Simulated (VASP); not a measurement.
Write the native input for VASP 6.6.1 that does the following.

```
Task                   : single point
Functional             : PBE
Potentials or basis    : VASP PAW PBE potentials, release 64 (Y_sv, Pb_d)
Cutoff                 : 520 eV
k mesh                 : 3 × 3 × 2
Occupations            : methfessel-paxton, width 0.15 eV
Spin                   : no spin polarisation
Dipole correction      : no
Further INCAR settings : ALGO = Fast; EDIFF = 1e-06; NBANDS = 55
```

The structure of Y2Pb5 (a cell with a defect) lies in POSCAR:

```
Y2Pb5
1.0
    4.8438790000      0.0000000000      0.0000000000
    0.0000000000      4.8438790000      0.0000000000
    0.0000000000      0.0000000000      9.6877580000
Y Pb
2 5
Direct
   -0.0011214153     -0.0035050421     -0.0004541815
   -0.0013705958     -0.0032921962      0.4994251508
   -0.0007634377      0.4966455603      0.2346085647
    0.4987333499     -0.0029018066      0.2346774145
    0.4987655555      0.9970752779     -0.2356162282
   -0.0007054264      0.4966230577      0.7643621981
    0.4987864065      0.4965154993      0.4995463347
```

These files were run (other wordings do the same):

INCAR

```
PREC = Accurate
ENCUT = 520
EDIFF = 1E-6
ISMEAR = 1
SIGMA = 0.15
LREAL = False
LASPH = True
NELM = 60
ALGO = Fast
ISIF = 2
LWAVE = False
LCHARG = True
GGA = PE
LELF = True
LVHAR = True
NBANDS = 55
```

KPOINTS

```
regular mesh
0
Gamma
  3 3 2
```

Potentials or basis: VASP PAW PBE potentials, release 64 (Y_sv, Pb_d).

Launch:

```console
$ cat potpaw_PBE.64/Y_sv/POTCAR potpaw_PBE.64/Pb_d/POTCAR > POTCAR
$ mpirun -np 1 vasp_std > vasp.out
```

Results of the run:

```yaml
Pressure: -2.3 GPa
Largest_force: 0.013 eV/Å
Band_gap_on_the_k_mesh: none (metal or under the smearing width)
```

Caveat: the k mesh is coarse (spacing up to 0.43 Å⁻¹), so the values aren't converged.

Run time: 4.7 min on 1 thread of Intel(R) Xeon(R) Platinum 8488C (Sapphire Rapids), on a shared host, peak memory 0.36 GiB.
